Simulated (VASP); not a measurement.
# ZnH3CNO3 (Pna2_1) in VASP: electric field gradients with r2SCAN

Aim: the electric field gradients of ZnH3CNO3 with r2SCAN.

All numbers are computed with VASP 6.6.1; they aren't measurements. Logs are shortened: lines on timing, memory, paths and dates and some standing lists are left out, and cuts for length are marked.

## 1. The cell of the first run

Symmetry: Pna2_1, No. 33, orthorhombic system. The conventional cell has a = 9.354 Å, b = 7.494 Å, c = 5.324 Å, α = 90.00°, β = 90.00°, γ = 90.00°. Within 3.3 Å of Zn (site symmetry 1) lie 6 O at 1.95 to 3.04 Å and 1 N at 1.99 Å and 6 H at 2.46 to 3.24 Å and 3 C at 2.80 to 2.86 Å. H (site symmetry 1) has 1 N at 1.02 Å within 1.4 Å. H (site symmetry 1) has 1 N at 1.02 Å within 1.4 Å. H (site symmetry 1) has 1 N at 1.02 Å within 1.4 Å. C (site symmetry 1) has 3 O at 1.27 to 1.29 Å within 1.7 Å. N (site symmetry 1) has 3 H at 1.02 Å within 1.4 Å. Within 1.7 Å of O (site symmetry 1) lie 1 C at 1.29 Å. O (site symmetry 1) has 1 C at 1.29 Å within 1.7 Å.

## 2. Electric field gradients, r2SCAN

Contents of POSCAR:

```
ZnH3CNO3
1.0
    9.3543294000      0.0000000000      0.0000000000
    0.0000000000      7.4940457600      0.0000000000
    0.0000000000      0.0000000000      5.3238318800
Zn H C N O
4 12 4 4 12
Direct
    0.6474978500      0.6749750100      0.7576515600
    0.3525021500      0.3250249900      0.2576515600
    0.8525021500      0.1749750100      0.2576515600
    0.1474978500      0.8250249900      0.7576515600
    0.8881775300      0.4544888800      0.5512741700
    0.1118224700      0.5455111200      0.0512741700
    0.6118224700      0.9544888800      0.0512741700
    0.3881775300      0.0455111200      0.5512741700
    0.0378694600      0.3588660700      0.4577106800
    0.9621305400      0.6411339300      0.9577106800
    0.4621305400      0.8588660700      0.9577106800
    0.5378694600      0.1411339300      0.4577106800
    0.9403669500      0.2668880400      0.6839695800
    0.0596330500      0.7331119600      0.1839695800
    0.5596330500      0.7668880400      0.1839695800
    0.4403669500      0.2331119600      0.6839695800
    0.8809192800      0.8518590800      0.5169983800
    0.1190807200      0.1481409200      0.0169983800
    0.6190807200      0.3518590800      0.0169983800
    0.3809192800      0.6481409200      0.5169983800
    0.9360512500      0.3344713300      0.5171430800
    0.0639487500      0.6655286700      0.0171430800
    0.5639487500      0.8344713300      0.0171430800
    0.4360512500      0.1655286700      0.5171430800
    0.5153797000      0.6138242300      0.4868877300
    0.4846203000      0.3861757700      0.9868877300
    0.9846203000      0.1138242300      0.9868877300
    0.0153797000      0.8861757700      0.4868877300
    0.8427980800      0.7119919800      0.6409761000
    0.1572019200      0.2880080200      0.1409761000
    0.6572019200      0.2119919800      0.1409761000
    0.3427980800      0.7880080200      0.6409761000
    0.7138570800      0.4533029500      0.9209877200
    0.2861429200      0.5466970500      0.4209877200
    0.7861429200      0.9533029500      0.4209877200
    0.2138570800      0.0466970500      0.9209877200
```

Contents of INCAR.step1:

```
SYSTEM = ZnH3CNO3
ALGO = Normal
EDIFF = 1E-4
ENCUT = 520
GGA = PE
ISMEAR = -1
LASPH = .TRUE.
LCHARG = .FALSE.
LREAL = Auto
LWAVE = .TRUE.
NBANDS = 108
NELM = 100
PREC = Accurate
SIGMA = 0.02
```

Contents of INCAR.step2:

```
SYSTEM = ZnH3CNO3
ALGO = Normal
EDIFF = 1E-8
ENCUT = 520
ISIF = 2
ISMEAR = -1
ISTART = 1
LASPH = .TRUE.
LCHARG = .FALSE.
LEFG = .TRUE.
LMIXTAU = .TRUE.
LREAL = Auto
LWAVE = .FALSE.
METAGGA = R2SCAN
NBANDS = 108
NELM = 100
PREC = Accurate
SIGMA = 0.02
```

Contents of KPOINTS:

```
k-points
0
G
  3 3 4
  0 0 0
```

Potentials or basis: VASP PAW PBE potentials, release 64 (Zn, H, C, N, O).

On the command line:

```
> cat potpaw_PBE.64/Zn/POTCAR potpaw_PBE.64/H/POTCAR potpaw_PBE.64/C/POTCAR potpaw_PBE.64/N/POTCAR potpaw_PBE.64/O/POTCAR > POTCAR
> cp INCAR.step1 INCAR
> mpirun -np 1 vasp_std > vasp.out
> cp INCAR.step2 INCAR
> mpirun -np 1 vasp_std > vasp.out
```

OUTCAR:

```text
SYSTEM = ZnH3CNO3
   EDIFF = 1E-8
   ENCUT = 520
   ISIF = 2
   ISMEAR = -1
   ISTART = 1
   LASPH = .TRUE.
   LREAL = Auto
   METAGGA = R2SCAN
   NELM = 100
   PREC = Accurate

 ion  position               nearest neighbor table
   1  0.647  0.675  0.758-  29 1.95  25 1.95  33 1.98  23 1.99
   2  0.353  0.325  0.258-  30 1.95  26 1.95  34 1.98  24 1.99
   3  0.853  0.175  0.258-  31 1.95  27 1.95  35 1.98  21 1.99
   4  0.147  0.825  0.758-  32 1.95  28 1.95  36 1.98  22 1.99
   5  0.888  0.454  0.551-  21 1.02
   6  0.112  0.546  0.051-  22 1.02
   7  0.612  0.954  0.051-  23 1.02
   8  0.388  0.046  0.551-  24 1.02
   9  0.038  0.359  0.458-  21 1.02
  10  0.962  0.641  0.958-  22 1.02
  11  0.462  0.859  0.958-  23 1.02
  12  0.538  0.141  0.458-  24 1.02
  13  0.940  0.267  0.684-  21 1.02
  14  0.060  0.733  0.184-  22 1.02
  15  0.560  0.767  0.184-  23 1.02
  16  0.440  0.233  0.684-  24 1.02
  17  0.881  0.852  0.517-  35 1.27  29 1.29  28 1.29
[... 5 lines left out ...]
  23  0.564  0.834  0.017-  11 1.02   7 1.02  15 1.02   1 1.99
  24  0.436  0.166  0.517-  12 1.02   8 1.02  16 1.02   2 1.99
  25  0.515  0.614  0.487-  20 1.29   1 1.95
  26  0.485  0.386  0.987-  19 1.29   2 1.95
  27  0.985  0.114  0.987-  18 1.29   3 1.95
  28  0.015  0.886  0.487-  17 1.29   4 1.95
  29  0.843  0.712  0.641-  17 1.29   1 1.95
  30  0.157  0.288  0.141-  18 1.29   2 1.95
  31  0.657  0.212  0.141-  19 1.29   3 1.95
  32  0.343  0.788  0.641-  20 1.29   4 1.95
  33  0.714  0.453  0.921-  19 1.27   1 1.98
  34  0.286  0.547  0.421-  20 1.27   2 1.98
  35  0.786  0.953  0.421-  17 1.27   3 1.98
  36  0.214  0.047  0.921-  18 1.27   4 1.98

  LATTYP: Found a simple orthorhombic cell.
 ALAT       =     5.3238318800
 B/A-ratio  =     1.4076413247
 C/A-ratio  =     1.7570670169

  Lattice vectors:

 A1 = (   0.0000000000,   0.0000000000,  -5.3238318800)
 A2 = (   0.0000000000,   7.4940457600,   0.0000000000)
 A3 = (   9.3543294000,   0.0000000000,   0.0000000000)

Analysis of symmetry for initial positions (statically):
=====================================================================
 Subroutine PRICEL returns:
 Original cell was already a primitive cell.

 Routine SETGRP: Setting up the symmetry group for a
 simple orthorhombic supercell.

 Subroutine GETGRP returns: Found  4 space group operations
 (whereof  1 operations were pure point group operations)
 out of a pool of  8 trial point group operations.

The static configuration has the point symmetry C_1 .
 The point group associated with its full space group is C_2v.

Analysis of symmetry for dynamics (positions and initial velocities):
=====================================================================
 Subroutine PRICEL returns:
 Original cell was already a primitive cell.

 Routine SETGRP: Setting up the symmetry group for a
 simple orthorhombic supercell.

 Subroutine GETGRP returns: Found  4 space group operations
 (whereof  1 operations were pure point group operations)
 out of a pool of  8 trial point group operations.

The dynamic configuration has the point symmetry C_1 .
 The point group associated with its full space group is C_2v.

 Subroutine INISYM returns: Found  4 space group operations
 (whereof  1 operations are pure point group operations),
 and found     1 'primitive' translations

----------------------------------------------------------------------------------------

                                     Primitive cell

  volume of cell :     373.2101

  direct lattice vectors                    reciprocal lattice vectors
     9.354329400  0.000000000  0.000000000     0.106902372  0.000000000  0.000000000
     0.000000000  7.494045760  0.000000000     0.000000000  0.133439271  0.000000000
     0.000000000  0.000000000  5.323831880     0.000000000  0.000000000  0.187834632

  length of vectors
     9.354329400  7.494045760  5.323831880     0.106902372  0.133439271  0.187834632

  position of ions in fractional coordinates (direct lattice)
     0.647497850  0.674975010  0.757651560
[... 130 lines left out ...]
   LASPH  =      T    aspherical Exc in radial PAW
   ENCUT  =  520.0 eV  38.22 Ry    6.18 a.u.  17.39 13.93  9.90*2*pi/ulx,y,z
   NELM   =    100;   NELMIN=  2; NELMDL=  0     # of ELM steps
   EDIFF  = 0.1E-07   stopping-criterion for ELM
   LREAL  =      T    real-space projection
   EDIFFG = 0.1E-06   stopping-criterion for IOM
   NSW    =      0    number of steps for IOM
   IBRION =     -1    ionic relax: 0-MD 1-quasi-New 2-CG
   NFREE  =      0    steps in history (QN), initial steepest desc. (CG)
   ISIF   =      2    stress and relaxation
   ISYM   =      2    0-nonsym 1-usesym 2-fastsym
   POTIM  = 0.5000    time-step for ionic-motion
   TEBEG  =    0.0;   TEEND  =   0.0 temperature during run
   PSTRESS=    0.0 pullay stress
   NELECT =     168.0000    total number of electrons
   NUPDOWN=      -1.0000    fix difference up-down
   EMIN   =  10.00;   EMAX   =-10.00  energy-range for DOS
   EFERMI =   0.00;   METHOD = LEGACY
   ISMEAR =    -1;   SIGMA  =   0.02  broadening in eV -4-tet -1-fermi 0-gaus
   EFERMI_NEDOS =   21; number of points for ismear=-14 and -15
   IALGO  =     38    algorithm
   IMIX   =      4    mixing-type and parameters
     AMIX     =   0.40;   BMIX     =  1.00
     AMIX_MAG =   1.60;   BMIX_MAG =  1.00
  volume/ion in A,a.u.               =      10.37        69.96
  Fermi-wavevector in a.u.,A,eV,Ry     =   1.254662  2.370968 21.417982  1.574177
  Thomas-Fermi vector in A             =   2.388456
   LORBIT       =      0    0 simple, 1 ext, 2 COOP (PROOUT), +10 PAW based schemes
   METAGGA = R2SCAN    functional components
   LHFCALC =     F    Hartree Fock is set to
   AEXX    =    0.0000 exact exchange contribution
   IVDW    =     0    specifies the selected vdW correction
   LEPSILON=     F    determine dielectric tensor
   LRPA    =     F    only Hartree local field effects (RPA)
 non-spin polarized calculation
  energy-cutoff  :      520.00
  volume of cell :      373.21
 maximum number of plane-waves:     10096
 NGX is ok and might be reduce to    70
   NGX = 35   NGY = 27   NGZ = 19

 number of electron     167.9999894 magnetization

 Free energy of the ion-electron system (eV)
  ---------------------------------------------------
  ext. energy  EPLUGINS =         0.00000000
  ---------------------------------------------------
  free energy    TOTEN  =      -262.82054105 eV

  energy without entropy =     -262.82054105  energy(sigma->0) =     -262.82054105

 E-fermi :  -0.6375     XC(G=0):  -9.1874

 val. band max:       -1.0504053056   @ k =   0.0000   0.0000   0.0000
 cond. band min:       3.4095670985   @ k =   0.0000   0.0000   0.0000
 fundamental gap:      4.4599724041
 Fermi energy:        -0.6375072708

 k-point     1 :       0.0000    0.0000    0.0000
  band No.  band energies     occupation
      1     -24.1904      2.00000
      2     -24.1168      2.00000
      3     -24.0972      2.00000
      4     -24.0777      2.00000
      5     -20.9978      2.00000
      6     -20.9891      2.00000
[... 1177 lines left out ...]
     95       6.8769      0.00000
     96       6.8769      0.00000
 [bands above 96 left out]

------------------------ aborting loop because EDIFF is reached ----------------------------------------

  FORCE on cell =-STRESS in cart. coord.  units (eV):
  Direction    XX          YY          ZZ          XY          YZ          ZX
  --------------------------------------------------------------------------------------
  -------------------------------------------------------------------------------------
  Total        3.0152990      2.6977438      1.9426166      0.0000000      0.0000000      0.0000000
  in kB       12.9445704     11.5813170      8.3395834      0.0000000      0.0000000      0.0000000
  external PRESSURE =      10.9551569 kB  Pullay stress =       0.0000000 kB

 VOLUME and BASIS-vectors are now :
 -----------------------------------------------------------------------------
  energy-cutoff  :      520.00
  volume of cell :      373.21
      direct lattice vectors                 reciprocal lattice vectors
     9.354329400  0.000000000  0.000000000     0.106902372  0.000000000  0.000000000
     0.000000000  7.494045760  0.000000000     0.000000000  0.133439271  0.000000000
     0.000000000  0.000000000  5.323831880     0.000000000  0.000000000  0.187834632

 POSITION                                       TOTAL-FORCE (eV/Angst)
 -----------------------------------------------------------------------------------
      6.05691      5.05829      4.03361        -0.010241     -0.007872     -0.037259
      3.29742      2.43575      1.37169         0.010241      0.007872     -0.037259
      7.97459      1.31127      1.37169         0.010241     -0.007872     -0.037259
      1.37974      6.18278      4.03361        -0.010241      0.007872     -0.037259
      8.30831      3.40596      2.93489         0.009559     -0.004658     -0.005207
      1.04602      4.08809      0.27298        -0.009559      0.004658     -0.005207
[... 28 lines left out ...]
      7.35384      7.14410      2.24127        -0.211886      0.121144     -0.064449
      2.00049      0.34995      4.90318         0.211886     -0.121144     -0.064449
 -----------------------------------------------------------------------------------
    total drift:                               -0.000000      0.000000     -0.092339

  FREE ENERGIE OF THE ION-ELECTRON SYSTEM (eV)
  ---------------------------------------------------
  free  energy   TOTEN  =      -262.8205410487 eV

  energy  without entropy=     -262.8205410487  energy(sigma->0) =     -262.82054105

 Electric field gradients (V/A^2)
---------------------------------------------------------------------
 ion       V_xx      V_yy      V_zz      V_xy      V_xz      V_yz
---------------------------------------------------------------------
   1     -11.054    15.764    -4.711    22.860     5.324   -27.573
   2     -11.054    15.764    -4.711    22.860    -5.324    27.573
   3     -11.054    15.764    -4.711   -22.860    -5.324   -27.573
   4     -11.054    15.764    -4.711   -22.860     5.324    27.573
   5      -6.244    21.355   -15.111   -19.849    -4.656     6.544
   6      -6.244    21.355   -15.111   -19.849     4.656    -6.544
[... 28 lines left out ...]
  35     -17.707    18.599    -0.892   -86.802    52.760   -22.444
  36     -17.707    18.599    -0.892   -86.802   -52.760    22.444
---------------------------------------------------------------------

 Electric field gradients after diagonalization (V/A^2)
 (convention: |V_zz| > |V_xx| > |V_yy|)
----------------------------------------------------------------------
 ion       V_xx      V_yy      V_zz     asymmetry (V_yy - V_xx)/ V_zz
----------------------------------------------------------------------
   1     -37.229    -3.022    40.251       0.850
   2     -37.229    -3.022    40.251       0.850
   3     -37.229    -3.022    40.251       0.850
   4     -37.229    -3.022    40.251       0.850
   5     -17.608   -15.438    33.045       0.066
   6     -17.608   -15.438    33.045       0.066
[... 28 lines left out ...]
  35     -96.961   -15.558   112.519       0.723
  36     -96.961   -15.558   112.519       0.723
----------------------------------------------------------------------

           NMR quadrupolar parameters

 Cq : quadrupolar parameter    Cq=e*Q*V_zz/h
 eta: asymmetry parameters     (V_yy - V_xx)/ V_zz
 Q  : nuclear electric quadrupole moment in mb (millibarn)
----------------------------------------------------------------------
 ion       Cq(MHz)       eta       Q (mb)
----------------------------------------------------------------------
   1       0.097       0.850       1.000
   2       0.097       0.850       1.000
   3       0.097       0.850       1.000
   4       0.097       0.850       1.000
   5       0.080       0.066       1.000
   6       0.080       0.066       1.000
[... 28 lines left out ...]
  35       0.272       0.723       1.000
  36       0.272       0.723       1.000
----------------------------------------------------------------------
```

Wall time 27 min (1 thread of Intel Xeon 6975P-C (Granite Rapids), shared host); peak memory 0.62 GiB.

What came out:

```
Free energy                             : -262.8205 eV
Pressure                                : 1.1 GPa
Largest force                           : 0.252 eV/Å
Band gap on the k mesh                  : 4.46 eV
Largest electric field gradient by atom : Zn +40.3; H +33.0, +34.0, +32.3 (each value once); C +38.8; N -40.4; O +124.2, +120.3, +112.5 (each value once) V/Å²
```

Forces on the atoms (eV/Å):
```
Zn  -0.010 -0.008 -0.037
Zn   0.010  0.008 -0.037
Zn   0.010 -0.008 -0.037
Zn  -0.010  0.008 -0.037
H    0.010 -0.005 -0.005
H   -0.010  0.005 -0.005
H   -0.010 -0.005 -0.005
H    0.010  0.005 -0.005
H   -0.001  0.003  0.021
H    0.001 -0.003  0.021
H    0.001  0.003  0.021
H   -0.001 -0.003  0.021
H    0.000  0.017  0.007
H    0.000 -0.017  0.007
H    0.000  0.017  0.007
H    0.000 -0.017  0.007
C    0.000 -0.013 -0.005
C    0.000  0.013 -0.005
C    0.000 -0.013 -0.005
C    0.000  0.013 -0.005
N    0.008  0.037  0.023
N   -0.008 -0.037  0.023
N   -0.008  0.037  0.023
N    0.008 -0.037  0.023
O    0.200 -0.062 -0.060
O   -0.200  0.062 -0.060
O   -0.200 -0.062 -0.060
O    0.200  0.062 -0.060
O   -0.026 -0.176  0.120
O    0.026  0.176  0.120
O    0.026 -0.176  0.120
O   -0.026  0.176  0.120
O    0.212  0.121 -0.064
O   -0.212 -0.121 -0.064
O   -0.212  0.121 -0.064
O    0.212 -0.121 -0.064
```

Stress tensor (GPa, compression positive):
```
1.29 0.00 0.00
0.00 1.16 0.00
0.00 0.00 0.83
```

Electric field gradients, principal values (V/Å²):
```
atom    least    middle  greatest (by size)
1 Zn   -3.022   -37.229              40.251
2 Zn   -3.022   -37.229              40.251
3 Zn   -3.022   -37.229              40.251
4 Zn   -3.022   -37.229              40.251
 5 H  -15.438   -17.608              33.045
 6 H  -15.438   -17.608              33.045
 7 H  -15.438   -17.608              33.045
 8 H  -15.438   -17.608              33.045
 9 H  -15.424   -18.528              33.952
10 H  -15.424   -18.528              33.952
11 H  -15.424   -18.528              33.952
12 H  -15.424   -18.528              33.952
13 H  -15.102   -17.182              32.284
14 H  -15.102   -17.182              32.284
15 H  -15.102   -17.182              32.284
16 H  -15.102   -17.182              32.284
17 C  -16.971   -21.789              38.760
18 C  -16.971   -21.789              38.760
19 C  -16.971   -21.789              38.760
20 C  -16.971   -21.789              38.760
21 N   19.729    20.629             -40.358
22 N   19.729    20.629             -40.358
23 N   19.729    20.629             -40.358
24 N   19.729    20.629             -40.358
25 O  -14.722  -109.456             124.179
26 O  -14.722  -109.456             124.179
27 O  -14.722  -109.456             124.179
28 O  -14.722  -109.456             124.179
29 O  -21.127   -99.127             120.253
30 O  -21.127   -99.127             120.253
31 O  -21.127   -99.127             120.253
32 O  -21.127   -99.127             120.253
33 O  -15.558   -96.961             112.519
34 O  -15.558   -96.961             112.519
35 O  -15.558   -96.961             112.519
36 O  -15.558   -96.961             112.519
```

Caveat: without QUAD_EFG the Cq values of the log hold for a quadrupole moment of 1 mb, not for the nuclei; the PAW data sets were made with another functional, which shifts forces and pressure a little. A k mesh can miss the band edges.
